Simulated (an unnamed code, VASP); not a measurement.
# CuF2 (CuF2 monolayer) in two plane-wave programs

Wanted: the spread between two codes on one cell, functional and k mesh. The cell is taken from a series of runs on this material, whose earlier steps may have relaxed, scaled, displaced or heated it; both programs get it as it stands.

Method: plane waves, with VASP 6.6.1 beside it; LDA, DFT+U, in the unnamed code.

**1. Set-up**

The cell holds 9 atoms: 3 Cu and 6 F. Cell: a = 3.733 Å, b = 11.198 Å, c = 15.000 Å, α = 90.0°, β = 90.0°, γ = 90.0°. It derives from CuF2. One layer cut from the bulk crystal, unrelaxed. Vacuum lies along c.

**2. The unnamed code: single point, LDA, DFT+U, pair 1**

The unnamed code runs on its default PAW (the set named soft_2) files.

A single point takes one fixed geometry, so differences don't come from the geometry; what else differs is listed under the comparison.

The input, input.yaml:

```yaml
crystal:
  lattice:
    - [3.732798, 0.0, 0.0]
    - [0.0, 11.198394, 0.0]
    - [0.0, 0.0, 15.0]
  atoms:
    - { symbol: Cu, position: [0.0, 0.0, 0.5], spin: 1.0 }
    - { symbol: Cu, position: [0.0, 0.333333333, 0.5], spin: 1.0 }
    - { symbol: Cu, position: [0.0, 0.666666667, 0.5], spin: 1.0 }
    - { symbol: F, position: [0.5, 0.0, 0.5] }
    - { symbol: F, position: [0.5, 0.333333333, 0.5] }
    - { symbol: F, position: [0.5, 0.666666667, 0.5] }
    - { symbol: F, position: [0.0, 0.166666667, 0.5] }
    - { symbol: F, position: [0.0, 0.5, 0.5] }
    - { symbol: F, position: [0.0, 0.833333333, 0.5] }
magnetization:
  spin_polarized: true
kpoints:
  mp_grid: { grid: [9, 3, 1] }
hamiltonian:
  xc: lda
  hubbard:
    sites:
      - { species: Cu, l: d, u_eff: 7.5 }
      - { site: 0, l: d, u_eff: 7.5, starting_ns: [{ spin: up, occupation_matrix: cu1_major }, { spin: down, occupation_matrix: cu1_minor }] }
      - { site: 1, l: d, u_eff: 7.5, starting_ns: [{ spin: up, occupation_matrix: cu1_major }, { spin: down, occupation_matrix: cu1_minor }] }
      - { site: 2, l: d, u_eff: 7.5, starting_ns: [{ spin: up, occupation_matrix: cu1_major }, { spin: down, occupation_matrix: cu1_minor }] }
    projectors: ortho-atomic
    occupation_matrices:
      cu1_major:
        matrix:
          - [0.986, 0.0, 0.0, 0.0, 0.0]
          - [0.0, 0.996, 0.0, 0.0, 0.0]
          - [0.0, 0.0, 0.996, 0.0, 0.0]
          - [0.0, 0.0, 0.0, 0.992, 0.0]
          - [0.0, 0.0, 0.0, 0.0, 0.995]
      cu1_minor:
        matrix:
          - [0.985, 0.0, 0.0, 0.0, 0.0]
          - [0.0, 0.997, 0.0, 0.0, 0.0]
          - [0.0, 0.0, 0.997, 0.0, 0.0]
          - [0.0, 0.0, 0.0, 0.228, 0.0]
          - [0.0, 0.0, 0.0, 0.0, 0.996]
scf:
  occupations: { method: fermi_dirac, width: 0.05 }
output:
  eigenvalues: true
```

Started as:

```
$ dft run input.yaml --threads 4 --pin off --max-ram 8192MiB --backend cpu --events-out ev --progress --plain --runs-dir out
```

Numbers of over 12 decimals in the logs are rounded to 6 here.

What it wrote:

```text
Engine: dft, aarch64-unknown-linux-gnu
Pseudopotentials: kind: paw
Pseudopotential: Cu, paw, valence charge 19, recommended cutoff 420 eV (normal), Cu.paw
Pseudopotential: F, paw, valence charge 7, recommended cutoff 420 eV (normal), F.paw
Functional definition: SPW92
  exchange = slater_x
  correlation = pw_c
Crystal: 9 atoms, lattice volume = 627.020 Å³
Basis set: ecut = 420 eV, 12235 PW (Γ)
Bands: 62, of which v1, the nominal top of the filled ones, is band 50 counted from 1 (49 counted from 0)
Symmetry: 24 space group operations
Space group: P4/mmm (ITA 123), of the structure as read, at distance tolerance 8.6e-5 Å
Magnetic group: BNS 123.339 (UNI 999), of the structure as read, at distance tolerance 8.6e-5 Å
k-points: 10 of 27
Non-local potential: Cu, projectors of the file, l = 0: 3, l = 1: 2, l = 2: 3, l = 3: 1
Non-local potential: F, projectors of the file, l = 0: 2, l = 1: 2, l = 2: 1
PAW form: soft (Blöchl's): semilocal exchange-correlation on the pseudo side does not see the compensation charge
PAW frozen core: Cu, regenerated for the run's functional, and the local potential with it (the file was generated under x = pbe(κ = 0.804, μ = 0.219515), c = pbe(β = 0.066725))
PAW frozen core: F, regenerated for the run's functional, and the local potential with it (the file was generated under x = pbe(κ = 0.804, μ = 0.219515), c = pbe(β = 0.066725))
PAW one-centre angular grid: Cu, 590 points (default); XC on 64 Gauss nodes
PAW one-centre angular grid: F, 110 points (default); XC on 64 Gauss nodes
Initial density: superposition of atomic densities (neutral atoms: chi_scale 0, normalization atom)
Starting moments: Σ|m| = 3 μB on 3 of 9 sites
Initial wavefunctions: pseudopotential atomic-orbital guess
Functional: x = slater, c = lda
SCF iter   1: F=—  HF=-24431.164162 eV  |F-HF|=—  |Δ(HF+E_count)|=         —  Δρ=4.70e-2 (↑3.97e-2 ↓4.70e-2)  dr2=3.59e1  dr2_m=7.96e-1  M=3.000 μB ∫|m|=3.159 μB  β_m=1.00  ethr=3.10e-3  ⟨swp⟩=6.3  Hψ=4846  notcnv=0  defer=1
preconditioner: auto → Resta (q_TF=auto, 2.006 Å⁻¹)  ε∞=1.8  [insulator: Δε(μ)=2.951 eV  Ē_g=14.516 eV  σ=0.050 eV  W_gap=1.00  n_scr=80 (ndim 8)  ℏωp=12.8 eV  f_vac=0.769  D(μ)=0.00/eV (n_scr^D=0)  ε∞_Penn≈1.8  vacuum switching on, ρ_ref=1.5e-2 e/Å³]
spin=Collinear: Resta preconditioning applied to the charge; magnetization (m = ρ↑ − ρ↓) channel mixes plain (no charge-response kernel on spin).
SCF iter   2: F=—  HF=-24421.564894 eV  |F-HF|=—  |Δ(HF+E_count)|=    9.60e0  Δρ=1.30e-2 (↑1.30e-2 ↓1.12e-2)  dr2=2.88e0  dr2_m=4.42e-2  M=3.000 μB ∫|m|=3.129 μB  β_m=0.30  ethr=3.10e-3  ⟨swp⟩=3.4  Hψ=2942  notcnv=0  defer=135
SCF iter   3: F=—  HF=-24420.549030 eV  |F-HF|=—  |Δ(HF+E_count)|=    1.02e0  Δρ=8.54e-3 (↑8.54e-3 ↓8.37e-3)  dr2=8.52e-1  dr2_m=4.71e-2  M=3.000 μB ∫|m|=3.118 μB  β_m=0.30  ethr=2.90e-3  ⟨swp⟩=3.0  Hψ=2106  notcnv=0  defer=92
SCF iter   4: F=—  HF=-24420.119790 eV  |F-HF|=—  |Δ(HF+E_count)|=   4.29e-1  Δρ=4.51e-3 (↑2.67e-3 ↓4.51e-3)  dr2=4.30e-2  dr2_m=5.09e-2  M=3.000 μB ∫|m|=3.111 μB  β_m=0.30  ethr=8.61e-4  ⟨swp⟩=3.0  Hψ=2162  notcnv=0  defer=92
SCF iter   5: F=—  HF=-24420.166517 eV  |F-HF|=—  |Δ(HF+E_count)|=   4.67e-2  Δρ=2.97e-3 (↑1.87e-3 ↓2.97e-3)  dr2=7.59e-3  dr2_m=3.16e-2  M=3.000 μB ∫|m|=3.109 μB  β_m=0.30  ethr=4.34e-5  ⟨swp⟩=2.1  Hψ=2229  notcnv=0  defer=90
SCF iter   6: F=—  HF=-24420.195071 eV  |F-HF|=—  |Δ(HF+E_count)|=   2.86e-2  Δρ=2.06e-3 (↑1.48e-3 ↓2.06e-3)  dr2=2.68e-3  dr2_m=1.73e-2  M=3.000 μB ∫|m|=3.110 μB  β_m=0.30  ethr=7.67e-6  ⟨swp⟩=1.9  Hψ=1206  notcnv=0  defer=90
SCF iter   7: F=—  HF=-24420.208812 eV  |F-HF|=—  |Δ(HF+E_count)|=   1.37e-2  Δρ=1.30e-3 (↑1.30e-3 ↓1.22e-3)  dr2=3.45e-5  dr2_m=9.15e-3  M=3.000 μB ∫|m|=3.110 μB  β_m=0.30  ethr=2.70e-6  ⟨swp⟩=2.1  Hψ=1893  notcnv=0  defer=90
SCF iter   8: F=—  HF=-24420.215498 eV  |F-HF|=—  |Δ(HF+E_count)|=   6.69e-3  Δρ=9.66e-4 (↑9.47e-4 ↓9.66e-4)  dr2=2.51e-5  dr2_m=5.25e-3  M=3.000 μB ∫|m|=3.111 μB  β_m=0.30  ethr=3.48e-8  ⟨swp⟩=2.5  Hψ=2206  notcnv=0  defer=90
Mixer restart at iter 8: flushing history
spin-set hold released at iteration 8 (site moments contracting): the magnetisation degrees of freedom join the quasi-Newton model from the next iteration; the mixer history was flushed
SCF iter   9: F=—  HF=-24420.218991 eV  |F-HF|=—  |Δ(HF+E_count)|=   3.49e-3  Δρ=7.23e-4 (↑7.13e-4 ↓7.23e-4)  dr2=1.22e-5  dr2_m=2.96e-3  M=3.000 μB ∫|m|=3.111 μB  β_m=0.65  ethr=2.54e-8  ⟨swp⟩=2.2  Hψ=2146  notcnv=0  defer=90
SCF iter  10: F=—  HF=-24420.222644 eV  |F-HF|=—  |Δ(HF+E_count)|=   3.65e-3  Δρ=8.05e-5 (↑4.16e-5 ↓8.05e-5)  dr2=9.02e-6  dr2_m=2.05e-5  M=3.000 μB ∫|m|=3.114 μB  β_m=0.82  ethr=1.23e-8  ⟨swp⟩=3.2  Hψ=2973  notcnv=0  defer=90
SCF iter  11: F=—  HF=-24420.222664 eV  |F-HF|=—  |Δ(HF+E_count)|=   1.96e-5  Δρ=4.89e-5 (↑4.89e-5 ↓3.99e-5)  dr2=2.67e-5  dr2_m=7.01e-7  M=3.000 μB ∫|m|=3.115 μB  β_m=0.70  ethr=9.11e-9  ⟨swp⟩=2.4  Hψ=2157  notcnv=0  defer=90
SCF iter  12: F=—  HF=-24420.222657 eV  |F-HF|=—  |Δ(HF+E_count)|=   6.59e-6  Δρ=3.71e-5 (↑1.10e-5 ↓3.71e-5)  dr2=8.01e-6  dr2_m=1.32e-6  M=3.000 μB ∫|m|=3.115 μB  β_m=0.61  ethr=9.11e-9  ⟨swp⟩=2.0  Hψ=2141  notcnv=0  defer=90
SCF iter  13: F=—  HF=-24420.222656 eV  |F-HF|=—  |Δ(HF+E_count)|=   1.61e-6  Δρ=1.68e-5 (↑4.02e-6 ↓1.68e-5)  dr2=1.70e-6  dr2_m=2.45e-7  M=3.000 μB ∫|m|=3.115 μB  β_m=0.56  ethr=8.09e-9  ⟨swp⟩=2.0  Hψ=1612  notcnv=0  defer=90
iter 14 did not close the SCF: its close was put off for the exchange–correlation potential of the local minority spin (scf_convergence_deferred on its scf_iter line)
SCF iter  14: F=-24420.222655 eV  HF=-24420.222655 eV  |F-HF|=8.94e-8  |Δ(HF+E_count)|=   3.53e-7  Δρ=3.71e-6 (↑1.22e-6 ↓3.71e-6)  dr2=8.83e-8  dr2_m=1.22e-8  M=3.000 μB ∫|m|=3.115 μB  β_m=0.67  ethr=1.01e-10  ⟨swp⟩=10.6  Hψ=4983  notcnv=0
iter 15 met the thresholds in force, and the SCF goes on: an eigenvalue changes by 1.09 meV, over its tolerance of 1.00 meV (output.eigenvalues, Limitations)
SCF iter  15: F=-24420.222655 eV  HF=-24420.222655 eV  |F-HF|=7.42e-10  |Δ(HF+E_count)|=   1.76e-8  Δρ=3.80e-7 (↑1.03e-7 ↓3.80e-7)  dr2=7.93e-10  dr2_m=1.58e-10  M=3.000 μB ∫|m|=3.115 μB  β_m=0.84  ethr=8.92e-11  ⟨swp⟩=1.0  Hψ=3091  notcnv=0
SCF iter  16: F=-24420.222655 eV  HF=-24420.222655 eV  |F-HF|=6.55e-11  |Δ(HF+E_count)|=  3.64e-11  Δρ=7.39e-8 (↑6.25e-8 ↓7.39e-8)  dr2=6.59e-11  dr2_m=1.96e-12  M=3.000 μB ∫|m|=3.115 μB  ethr=1.00e-12  ⟨swp⟩=1.1  Hψ=3208  notcnv=0
SCF 1 converged in 16 iterations: F = -24420.222655 eV  dr2 = 6.59e-11
  greatest PAW one-centre occupation: 1.000 electrons in one spin orbital (limit 2), on the Cu atom at site 2 (counted from 0), in its partial waves of l = 0
SCF converged after 16 iterations
an eigenvalue changed by more than its tolerance at an iteration that met the thresholds in force, so the SCF went on 1 time: the last check found none over its tolerance
Magnetization: 3.0000 μB (51.0000 up, 48.0000 down)
Absolute magnetization: 3.0668 μB (∫|ρ↑−ρ↓|, with the PAW one-centre terms)
Spin contamination: 0.0016 ħ² per cell (⟨S²⟩ above its minimum at these occupations)
Per-site moments (μB) at R_I (Å): [(0.793598, 0.769890), (0.793598, 0.769890), (0.793598, 0.769890), (0.084773, 0.769890), (0.084773, 0.769890), (0.084773, 0.769890), (0.084773, 0.769890), (0.084773, 0.769890), (0.084773, 0.769890)]
Free energy (F): -24420.222655 eV
Harris-Foulkes:  -24420.222655 eV  (|F-HF|=6.55e-11)
Internal energy: -24420.222651 eV  (E = F + TS)
E sigma→0 (E₀):  -24420.222653 eV
Entropy (-TS):   -0.000005 eV (-0.001 meV/atom)
Fermi energy:    -4.806216 eV
--- Per-component energies (eV) ---
  E_band       = -2941.708773
  E_kinetic    = 2107.776072
  E_local      = -62628.349884  (includes V_loc(G=0)·N_el)
  E_nonlocal   = 1625.516836
  E_hartree    = 29353.634387
  E_xc         = -723.278449
  E_vxc        = -936.784041  (∫ρ·V_xc dr)
  E_hubbard    = 2.639200  (on-site DFT+U / exact-exchange correction)
  E_vhub       = -97.863221  (the Hubbard potential's part of the band-sum identity)
  E_paw        = -5885.377951  (= ΣΔE_a)
  E_vpaw       = -1719.285412  (= ΣTr[D̂ρ^β])
  E_aug_tail   = 0.012226  (compensation charges beyond the density's cutoff)
  E_ewald      = 11725.176422
  E_core_change = 2.028491  (= ΣΔE_core)
  E_smearing   = -0.000005  (= −TS)
  E_closure    = -0.000000  (closes the sum)
  Σ components = -24420.222655   (vs F -24420.222655, Δ=0.00e0)
--- Specified on-site occupations, and those of the state reported ---
  electrons in the specified blocks: 27.5040 specified, 27.5044 found
  site 0 (l=d) ↓: largest change of an orbital's occupation 0.0005; electrons 4.2030 specified, 4.2025 found; spectral distance 0.0007
  site 1 (l=d) ↓: largest change of an orbital's occupation 0.0005; electrons 4.2030 specified, 4.2025 found; spectral distance 0.0007
  site 2 (l=d) ↓: largest change of an orbital's occupation 0.0005; electrons 4.2030 specified, 4.2025 found; spectral distance 0.0007
  site 0 (l=d) ↑: largest change of an orbital's occupation 0.0004; electrons 4.9650 specified, 4.9657 found; spectral distance 0.0005
  site 1 (l=d) ↑: largest change of an orbital's occupation 0.0004; electrons 4.9650 specified, 4.9657 found; spectral distance 0.0005
  site 2 (l=d) ↑: largest change of an orbital's occupation 0.0004; electrons 4.9650 specified, 4.9657 found; spectral distance 0.0005
--- Band table (eV; the first three rows and the last of 20) ---
  k-point 0 ↑: bands = [... 46 lower, -6.9115, -6.8844, -6.8844, -6.7330, -6.7330, -0.8755, 0.8388, 0.8388, ... 8 higher]
  k-point 1 ↑: bands = [... 46 lower, -6.9442, -6.8616, -6.8251, -6.8024, -6.6865, -0.6484, -0.0273, 1.3703, ... 8 higher]
  k-point 2 ↑: bands = [... 46 lower, -6.9075, -6.9075, -6.8616, -6.6285, -6.6285, -0.6484, 0.9804, 0.9804, ... 8 higher]
  k-point 9 ↓: bands = [... 46 lower, -6.3705, -6.0572, -3.2522, -2.6585, -1.7536, 1.9940, 2.3509, 2.5092, ... 8 higher]
Occupation matrices written to <dir>
```

Wall time 20 s (4 threads of Arm Neoverse V2, shared host); peak memory 1.5 GiB.

In the SCF lines HF is the Harris–Foulkes energy and dr2 the Hartree energy of the density residual, in eV; the loop may stop once dr2 is under the threshold and the program's other checks hold. Hψ counts applications of the Hamiltonian.

(Part 1 of 3 ends here.)

[Lines on the potential files, build, host, timing and source positions are cut from VASP's logs without a mark.]

[Logs are printed without paths, hosts, clocks, repeated set-up lines and the standing remarks that a program may print on its own settings, such as how far it seeks lower states.]

[Hosts, paths, dates, database ids (printed as entryN), source tags and the programs' standing remarks are cut or masked in the printed files.]

[VASP runs that did not converge can be left out without a line of their own.]
